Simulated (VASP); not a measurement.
# BN, forces in the RPA: which settings are enough?

BN, P1 (no. 1), 2 atoms in the cell. PBE, RPA forces; PAW potentials N_GW, B_GW (PBE set). VASP 6.6.1.

Wanted: RPA forces within 0.02 eV/Å.

POSCAR:
```
BN
1.0
    0.0000000000      1.8130010000      1.8130010000
    1.8130010000      0.0000000000      1.8130010000
    1.8130010000      1.8130010000      0.0000000000
N B
1 1
Direct
    0.2605220000      0.2249250000      0.2730030000
   -0.0106120000     -0.0050450000      0.0312970000
```

The series start from Plane-wave cutoff ENCUT (eV): 500; k mesh: 2x2x2; Frequency points NOMEGA: 10; FFT grid for exchange (PRECFOCK): Normal; NTAUPAR: by MAXMEM. Each series keeps the choices made before it, and each single choice may use up half of a tolerance. Times cover all steps of a run.

## Plane-wave cutoff ENCUT (eV)

| Plane-wave cutoff ENCUT (eV) | RPA forces, largest deviation (eV/Å) | Time (s) |
|---|---|---|
| 300 | 0.103 | 43 |
| 400 | 0.023 | 67 |
| 500 | 0.007 | 115 |
| 600 (reference) | 0.000 | 105 |

Chosen: 500, the loosest value from which every tighter one stays within half of the tolerance.

## k mesh

| k mesh | RPA forces, largest deviation (eV/Å) | Time (s) |
|---|---|---|
| 1x1x1 | 0.498 | 35 |
| 2x2x2 | 0.114 | 115 |
| 3x3x3 (reference) | 0.000 | 276 |

Chosen: 3x3x3; the next looser run is off by more than half of the tolerance, so convergence isn't shown beyond this value.

## Frequency points NOMEGA

| Frequency points NOMEGA | RPA forces, largest deviation (eV/Å) | Time (s) |
|---|---|---|
| 4 | 0.153 | 111 |
| 6 | 0.007 | 170 |
| 8 | 0.000 | 148 |
| 10 | 0.000 | 276 |
| 14 (reference) | 0.000 | 238 |

Chosen: 6.

## FFT grid for exchange (PRECFOCK)

| FFT grid for exchange (PRECFOCK) | RPA forces, largest deviation (eV/Å) | Time (s) |
|---|---|---|
| Normal | 0.000 | 170 |
| Fast | 0.047 | 67 |

Chosen: Normal; no other choice that stays within half of the tolerance saves 30 % of the time.

## NTAUPAR

| NTAUPAR | RPA forces, largest deviation (eV/Å) | Time (s) |
|---|---|---|
| by MAXMEM | 0.000 | 170 |
| 1 | 0.000 | 185 |
| 2 | 0.000 | 152 |

Chosen: by MAXMEM.

## All choices together

| Input | RPA forces, largest deviation (eV/Å) | Time (s) |
|---|---|---|
| defaults (naive) | 0.251 | 65 |
| chosen settings | 0.014 | 170 |
| reference settings throughout | 0.000 | 350 |

The chosen settings stay within the tolerance of the reference run, but the reference itself isn't shown to be converged in: k mesh.

Values of the reference run: RPA forces: 1.363, -0.6362, -0.171, -1.366, 0.6308, 0.1739 eV/Å.

## The input

INCAR.step1:
```
ISMEAR = 0 ; SIGMA = 0.05
EDIFF = 1E-8 ; PREC = Accurate
LASPH = T ; LREAL = F
LCHARG = F ; ENCUT = 500
GGA = PE ; LWAVE = T
ALGO = Normal
```

INCAR.step2:
```
ISMEAR = 0 ; SIGMA = 0.05
EDIFF = 1E-8 ; PREC = Accurate
LASPH = T ; LREAL = F
LCHARG = F ; ENCUT = 500
GGA = PE ; ALGO = RPAR
LRPAFORCE = T ; LFOCKSTD = T
NOMEGA = 6 ; ISIF = 0
PRECFOCK = Normal ; LWAVE = F
MAXMEM = 3500
```

KPOINTS:
```
Automatic mesh
0
Gamma
  3 3 3
  0 0 0
```

Commands (each step's output is kept before the next begins):
```
cat potpaw_PBE.64/N_GW/POTCAR potpaw_PBE.64/B_GW/POTCAR > POTCAR
cp INCAR.step1 INCAR
mpirun -np 8 vasp_std > vasp.out
cp INCAR.step2 INCAR
mpirun -np 8 vasp_std > vasp.out
```

The chosen input took VASP 6.6.1 170 s on 8 cores (AMD EPYC 7R43 (Zen 3)), a shared host.
